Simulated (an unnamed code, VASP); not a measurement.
# Cross-check of BaS between VASP and the unnamed code, part 2 of 2

Aim: how closely do two programs agree when they are given the same cell, functional and k mesh?

VASP 6.6.1 and the unnamed code.

So far: Starting point; VASP: band structure, HSE06.

## 3. The unnamed code: band structure, HSE06

Level of this step: the unnamed code beside VASP: Kohn-Sham DFT, plane waves, HSE06 (unnamed code).

The unnamed code runs on its default PAW (the set named soft_2) files.

The same cell, functional, mesh and smearing now go to the unnamed code, which takes its cutoff from its data sets.

Input file input.yaml:

```yaml
crystal:
  lattice:
    - [0.0, 3.19375, 3.19375]
    - [3.19375, 0.0, 3.19375]
    - [3.19375, 3.19375, 0.0]
  atoms:
    - { symbol: Ba, position: [0.0, 0.0, 0.0] }
    - { symbol: S, position: [0.5, 0.5, 0.5] }
hamiltonian:
  xc: { exchange: pbe, correlation: pbe, exx: { coeff: 0.25, omega: 0.2 } }
  pseudopotentials: { kind: paw }
kpoints:
  mp_grid: { grid: [4, 4, 4] }
  band_path:
    path:
      - [0.0, 0.0, 0.0]
      - [0.5, 0.0, 0.5]
      - [0.5, 0.22222, 0.72222]
      - [0.40278, 0.34722, 0.75]
      - [0.125, 0.125, 0.25]
      - [0.27778, 0.27778, 0.27778]
      - [0.55556, 0.38889, 0.55556]
      - [0.58333, 0.25, 0.66667]
      - [0.5, 0.30556, 0.69444]
      - [0.48611, 0.48611, 0.52778]
      - [0.625, 0.25, 0.625]
      - [0.5, 0.0, 0.5]
    npoints: 1
scf:
  occupations: { method: gaussian, width: 0.03 }
  n_extra_bands: 7
output:
  forces: true
  stress: true
  eigenvalues: true
```

Command:

```console
$ dft run input.yaml --threads 4 --pin off --max-ram 9216MiB --backend cpu --events-out ev --progress --plain --runs-dir out
```

Numbers of over 12 decimals in the logs are rounded to 6 here.

Log:

```text
Warning: output.stress: scf.convergence.dr2_threshold = 1e-7 eV (the SCF's general default) is looser than the 2e-10 eV advised for a printed stress (1e-10 eV for each atom of the cell: 2). What an SCF threshold leaves in a stress goes as its square root, and in the free energy as the threshold itself, and one threshold admits the most on a small cell: [figures from the program's tests cut] Set scf.convergence.dr2_threshold to 2e-10 eV or tighter. The threshold is an SCF's pass mark: one that does not reach it within its budget of iterations ends unconverged, or closes short of it on a stop that the run arms, and scf.convergence.dr2_threshold's page says what that costs each kind of run
Warning: output.stress: scf.exx.energy_threshold = 1e-6 eV is looser than the 2e-8 eV advised for a stress under a hybrid functional (1e-8 eV for each atom of the cell: 2). Every SCF of the exchange loop can meet its threshold on dr2 while the loop round them stops early: no threshold on dr2 bounds what that leaves in the stress. Set scf.exx.energy_threshold to 2e-8 eV or tighter. The threshold is the loop's pass mark: a loop that does not reach it within its budget of cycles ends unconverged, and scf.exx.energy_threshold's page has the law
scf.n_extra_bands = 7 over 8 filled bands (N_el = 16.0): the run solves 15 bands
Engine: dft, aarch64-unknown-linux-gnu
Pseudopotentials: kind: paw
Pseudopotential: Ba, paw, valence charge 10, recommended cutoff 420 eV (normal), Ba.paw
Pseudopotential: S, paw, valence charge 6, recommended cutoff 420 eV (normal), S.paw
Functional definition: unnamed
  parameter a_1 = 0.25
  parameter omega_1 = 0.2/angstrom
  exchange = pbe_x + (-a_1)*pbe_x_sr(omega_1) + a_1*exact_x_sr(omega_1)
  correlation = pbe_c
Crystal: 2 atoms, lattice volume = 65.153 Å³
Basis set: ecut = 420 eV, 1243 PW (Γ), exchange–correlation on 64×64×64 points (8 copies of the dense FFT grid, shifted against one another)
Bands: 15, of which v1, the nominal top of the filled ones, is band 8 counted from 1 (7 counted from 0)
Symmetry: 48 space group operations
Space group: Fm-3m (ITA 225), of the structure as read, at distance tolerance 4.0e-5 Å
k-points: 8 of 64
Non-local potential: Ba, projectors of the file, l = 0: 3, l = 1: 2, l = 2: 2, l = 3: 2
Non-local potential: S, projectors of the file, l = 0: 2, l = 1: 2, l = 2: 2
PAW form: soft (Blöchl's): semilocal exchange-correlation on the pseudo side does not see the compensation charge
PAW frozen core: Ba, regenerated for the run's functional, and the local potential with it (the file was generated under x = pbe(κ = 0.804, μ = 0.219515), c = pbe(β = 0.066725))
PAW frozen core: S, regenerated for the run's functional, and the local potential with it (the file was generated under x = pbe(κ = 0.804, μ = 0.219515), c = pbe(β = 0.066725))
PAW one-centre angular grid: Ba, 194 points (default); XC on 64 Gauss nodes
PAW one-centre angular grid: S, 110 points (default); XC on 64 Gauss nodes
Initial density: superposition of atomic densities (neutral atoms: chi_scale 0, normalization atom), corrected by the library's trained network
Initial wavefunctions: pseudopotential atomic-orbital guess
Functional: x = pbe(κ = 0.804, μ = 0.219515), c = pbe(β = 0.066725), warm-up for x = pbe(κ = 0.804, μ = 0.219515) + 0.25 (exact − pbe) at short range (hse, ω = 0.2 Å⁻¹), c = pbe(β = 0.066725)
SCF iter   1: F=—  HF=-6855.855143 eV  |F-HF|=—  |Δ(HF+E_count)|=         —  Δρ=1.15e-3  dr2=1.70e-3  ethr=1.77e-3  ⟨swp⟩=14.4  Hψ=798  notcnv=0
preconditioner: auto → none  [insulator: Δε(μ)=2.167 eV  Ē_g=13.040 eV  σ=0.030 eV  W_gap=1.00  n_scr=14 (ndim 8)  ℏωp=17.2 eV  f_vac=0.000  D(μ)=0.00/eV (n_scr^D=0)]
SCF iter   2: F=-6855.855015 eV  HF=-6855.855141 eV  |F-HF|=1.26e-4  |Δ(HF+E_count)|=   1.85e-6  Δρ=4.34e-4  dr2=1.81e-4  ethr=1.06e-5  ⟨swp⟩=5.9  Hψ=412  notcnv=0  defer=6
SCF 1 stopped early in 2 iterations: F = -6855.855015 eV  dr2 = 1.81e-4
  greatest PAW one-centre occupation: 0.955 electrons in one spin orbital (limit 2), on the Ba atom at site 0 (counted from 0), in its partial waves of l = 0
Initial density: handed on by an earlier stage of this run
Initial wavefunctions: those handed on with the density
Functional: x = pbe(κ = 0.804, μ = 0.219515) + 0.25 (exact − pbe) at short range (hse, ω = 0.2 Å⁻¹), c = pbe(β = 0.066725)
Exchange kernel: α = 0.2500, screened, ω = 0.2000 Å⁻¹, Wigner–Seitz truncation, v(0) = 1119.4190 eV·Å³, q-mesh 4×4×4, nearest image of the exchange supercell L = 18.07 Å, pair-density grid 18×18×18, without the augmentation charges, whose exchange is taken in its separable form by FFT convolution over the k-point mesh (sized by the pseudopotential files, 25×25×25 at the most), smooth part of the exact exchange by density-matrix convolution
Frozen-core exchange: fock
SCF iter   1: F=—  HF=-6861.473166 eV  |F-HF|=—  |Δ(HF+E_count)|=         —  Δρ=2.93e-3  dr2=1.15e-2  ethr=1.13e-5  ⟨swp⟩=9.5  Hψ=663  notcnv=0
preconditioner: auto → none  [insulator: Δε(μ)=3.181 eV  Ē_g=14.826 eV  σ=0.030 eV  W_gap=1.00  n_scr=14 (ndim 8)  ℏωp=17.2 eV  f_vac=0.000  D(μ)=0.00/eV (n_scr^D=0)]
SCF iter   2: F=—  HF=-6861.469384 eV  |F-HF|=—  |Δ(HF+E_count)|=   3.78e-3  Δρ=1.35e-3  dr2=1.23e-3  ethr=1.13e-5  ⟨swp⟩=4.1  Hψ=405  notcnv=0
SCF iter   3: F=—  HF=-6861.471991 eV  |F-HF|=—  |Δ(HF+E_count)|=   2.61e-3  Δρ=7.29e-4  dr2=3.41e-4  ethr=6.02e-6  ⟨swp⟩=5.0  Hψ=318  notcnv=0  defer=4
SCF iter   4: F=—  HF=-6861.471922 eV  |F-HF|=—  |Δ(HF+E_count)|=   6.90e-5  Δρ=2.86e-4  dr2=6.11e-5  ethr=2.05e-6  ⟨swp⟩=3.0  Hψ=205  notcnv=0
iter 5 solved again at ethr=2.50e-9 eV; its pass at ethr=3.00e-7 eV (dr2=3.99e-7 eV) is discarded
SCF iter   5: F=—  HF=-6861.471920 eV  |F-HF|=—  |Δ(HF+E_count)|=   1.53e-6  Δρ=2.88e-5  dr2=9.70e-6  ethr=2.50e-9  ⟨swp⟩=5.0  Hψ=641  notcnv=0
eigensolver tolerance schedule calibrated: the retry pair's looser diagonalisation under-reported the residual by θ = 0.26 (0.13/decade); ethr = c·dr2/N_el runs at the constant in force after the calibration composes with the one it found (an armed cap, an earlier calibration), c = 6.3e-2
SCF iter   6: F=—  HF=-6861.471976 eV  |F-HF|=—  |Δ(HF+E_count)|=   5.57e-5  Δρ=8.39e-5  dr2=1.01e-5  ethr=2.13e-9  ⟨swp⟩=6.0  Hψ=427  notcnv=0  defer=3
SCF iter   7: F=-6861.471972 eV  HF=-6861.471972 eV  |F-HF|=7.11e-9  |Δ(HF+E_count)|=   3.18e-6  Δρ=1.05e-5  dr2=4.54e-7  ethr=2.13e-9  ⟨swp⟩=5.2  Hψ=279  notcnv=0
SCF 2 stopped early in 7 iterations: F = -6861.471972 eV  dr2 = 4.54e-7
  greatest PAW one-centre occupation: 0.956 electrons in one spin orbital (limit 2), on the Ba atom at site 0 (counted from 0), in its partial waves of l = 0
hybrid outer 1: dexx = +3.088e-3 eV, tail = 3.98e-6 eV
Exchange kernel: α = 0.2500, screened, ω = 0.2000 Å⁻¹, Wigner–Seitz truncation, v(0) = 1119.4190 eV·Å³, q-mesh 4×4×4, nearest image of the exchange supercell L = 18.07 Å, pair-density grid 18×18×18, without the augmentation charges, whose exchange is taken in its separable form by FFT convolution over the k-point mesh (sized by the pseudopotential files, 25×25×25 at the most), smooth part of the exact exchange by density-matrix convolution
Frozen-core exchange: fock
SCF iter   1: F=—  HF=-6861.471953 eV  |F-HF|=—  |Δ(HF+E_count)|=         —  Δρ=1.87e-5  dr2=1.51e-7  ethr=1.24e-7  ⟨swp⟩=7.4  Hψ=394  notcnv=0
preconditioner: auto → none  [insulator: Δε(μ)=3.134 eV  Ē_g=14.817 eV  σ=0.030 eV  W_gap=1.00  n_scr=14 (ndim 8)  ℏωp=17.2 eV  f_vac=0.000  D(μ)=0.00/eV (n_scr^D=0)]
SCF iter   2: F=—  HF=-6861.471953 eV  |F-HF|=—  |Δ(HF+E_count)|=   2.57e-8  Δρ=7.85e-6  dr2=2.29e-8  ethr=5.64e-10  ⟨swp⟩=4.2  Hψ=268  notcnv=0
SCF iter   3: F=-6861.471953 eV  HF=-6861.471953 eV  |F-HF|=1.35e-9  |Δ(HF+E_count)|=   4.49e-8  Δρ=1.42e-6  dr2=1.86e-9  ethr=5.79e-11  ⟨swp⟩=5.2  Hψ=354  notcnv=0  defer=3
SCF 3 converged in 3 iterations: F = -6861.471953 eV  dr2 = 1.86e-9
  Residual-converged pass: ⟨swp⟩=3.1  Hψ=219  notcnv=0  max |occ|·‖R‖ = 2.2e-6 eV (tolerance 2.4e-6 eV)  dr2=1.85e-9  dr2_onsite=1.39e-10  max |Δocc| = 0.0e0
hybrid outer 2: dexx = +6.704e-8 eV, tail = 5.41e-9 eV, Δε = 5.98e-4 eV (about 2.35e-5 eV left of the loop's levels)
NSCF: frozen V_eff on 12 k-points
hybrid SCF converged: 2 outer / 10 inner (+2 warm-up), last move |dexx| = 6.70e-8 eV, tail = 5.41e-9 eV
Stability not checked: this state was not tested for a lower state beside it, because the functional holds exact exchange (a hybrid, or Hartree-Fock), whose exchange loop this test does not read (fock_operator; see scf.lower_state_search)
Free energy (F): -6861.471953 eV
Frozen-core exchange: fock
Harris-Foulkes:  -6861.471953 eV  (|F-HF|=1.35e-9)
Internal energy: -6861.471953 eV  (E = F + TS)
E sigma→0 (E₀):  -6861.471953 eV
Fermi energy:    6.699839 eV
--- Per-component energies (eV) ---
  E_band       = -71.654981
  E_kinetic    = 276.326389
  E_local      = -401.195539  (includes V_loc(G=0)·N_el)
  E_nonlocal   = 84.725396
  E_hartree    = 127.418155
  E_xc         = -214.109899
  E_vxc        = -180.662038  (∫ρ·V_xc dr)
  E_exx        = -30.606642  (= α·E_x^exact, valence–valence)
  E_paw        = -5853.550633  (= ΣΔE_a)
  E_vpaw       = -44.471895  (= ΣTr[D̂ρ^β])
  E_aug_tail   = -0.000000  (compensation charges beyond the density's cutoff)
  E_ewald      = -850.237565
  E_core_change = -0.241615  (= ΣΔE_core)
  E_smearing   = -0.000000  (= −TS)
  E_closure    = 0.000000  (closes the sum)
  Σ components = -6861.471953   (vs F -6861.471953, Δ=-9.09e-13)
--- Forces (eV/Å), atoms counted from 1 ---
  atom   1  Ba    -0.00000000    -0.00000000     0.00000000
  atom   2  S      0.00000000    -0.00000000    -0.00000000
  max |Σ_I F_I| component: 2.56e-30 eV/Å
--- Stress (GPa, compression-positive) ---
        0.458808      -0.000000      -0.000000
       -0.000000       0.458808       0.000000
        0.000000       0.000000       0.458808
  P = ⅓ Tr σ = 0.4588 GPa (4.588 kbar)
--- Band table (eV; the first three rows and the last of 8) ---
  k-point 0: bands = [... 4 lower, -6.2391, 5.1332, 5.1332, 5.1332, 9.8215, 10.1638, 10.1638, 10.1638, ... 3 higher]
  k-point 1: bands = [... 4 lower, -5.2020, 3.9766, 4.5189, 4.5189, 10.3047, 11.0692, 11.0692, 11.6723, ... 3 higher]
  k-point 2: bands = [... 4 lower, -4.6788, 3.1351, 4.0426, 4.0426, 11.7212, 11.9485, 12.8067, 12.8067, ... 3 higher]
  k-point 7: bands = [... 4 lower, -5.3773, 3.9856, 4.6613, 4.6613, 10.4993, 10.4993, 12.7368, 13.2707, ... 3 higher]
```

The job ended after 20 s (4 threads of Arm Neoverse V1, shared host; peak memory 0.76 GiB; 70 s of CPU time).

Reading the cycles: dr2 is the Hartree energy of the density residual (eV), the measure of convergence; HF is the Harris–Foulkes estimate of the energy, which meets the free energy F at convergence.

## 4. Comparison

Known differences besides the PAW data sets themselves: exact exchange at q = 0 is treated differently, which shows on coarse meshes; VASP keeps PBE cores, the unnamed code makes them for the functional; the cutoff is 420 eV in the unnamed code and 350 eV in VASP; VASP takes a coarser grid for exact exchange (PRECFOCK = Fast). Total energies have different zeros and are not compared.

Both answers:

```
                     quantity  unnamed  VASP  difference
gap over the path points (eV)   3.133  3.038      +0.095
```

Levels at points of the path, from each program's valence-band top (eV; 3 filled, then empty):

```
k (reciprocal lattice)                           unnamed                              VASP
     0.000 0.000 0.000     0.00 0.00 0.00 4.69 5.03 5.03     0.00 0.00 0.00 4.60 4.94 4.94
     0.500 0.000 0.500  -0.53 -0.13 -0.13 3.13 7.21 7.30  -0.59 -0.16 -0.16 3.04 7.12 7.22
     0.500 0.222 0.722  -1.12 -0.49 -0.44 4.96 5.79 7.58  -1.18 -0.56 -0.50 4.93 5.78 7.51
     0.403 0.347 0.750  -0.98 -0.57 -0.53 4.39 6.89 7.87  -1.04 -0.62 -0.59 4.34 6.91 7.80
     0.125 0.125 0.250  -0.94 -0.56 -0.16 4.94 5.42 5.63  -0.98 -0.60 -0.18 4.90 5.34 5.54
     0.278 0.278 0.278  -1.32 -0.70 -0.70 5.26 6.13 6.13  -1.37 -0.75 -0.75 5.24 6.09 6.09
     0.556 0.389 0.556  -1.68 -0.96 -0.88 5.81 6.55 7.60  -1.75 -1.03 -0.94 5.79 6.53 7.56
     0.583 0.250 0.667  -1.01 -0.55 -0.52 4.46 6.69 7.82  -1.07 -0.60 -0.59 4.41 6.70 7.74
     0.500 0.306 0.694  -1.22 -0.58 -0.54 5.44 5.50 7.76  -1.28 -0.64 -0.60 5.42 5.48 7.70
     0.486 0.486 0.528  -1.98 -1.08 -1.08 6.52 6.78 7.66  -2.05 -1.15 -1.14 6.59 6.70 7.57
```

Among the levels compared (up to four filled and three empty ones at each point), filled levels agree within 76 meV and empty ones within 95 meV.

## 5. What came out

| Property | Result |
| --- | --- |
| difference in gap over the path points (band structure, HSE06) | 0.095 eV |

The difference in gap over the path points is 0.095 eV (band structure, HSE06), beyond the 0.08 eV picked in this series as the mark of a large difference. How closely two codes agree says nothing of how well the functional describes the real material.

[Lines on the potential files, build, host, timing and source positions are cut from VASP's logs without a mark.]

[Logs are printed without paths, hosts, clocks, repeated set-up lines and the standing remarks that a program may print on its own settings, such as how far it seeks lower states.]

[Hosts, paths, dates, database ids (printed as entryN), source tags and the programs' standing remarks are cut or masked in the printed files.]
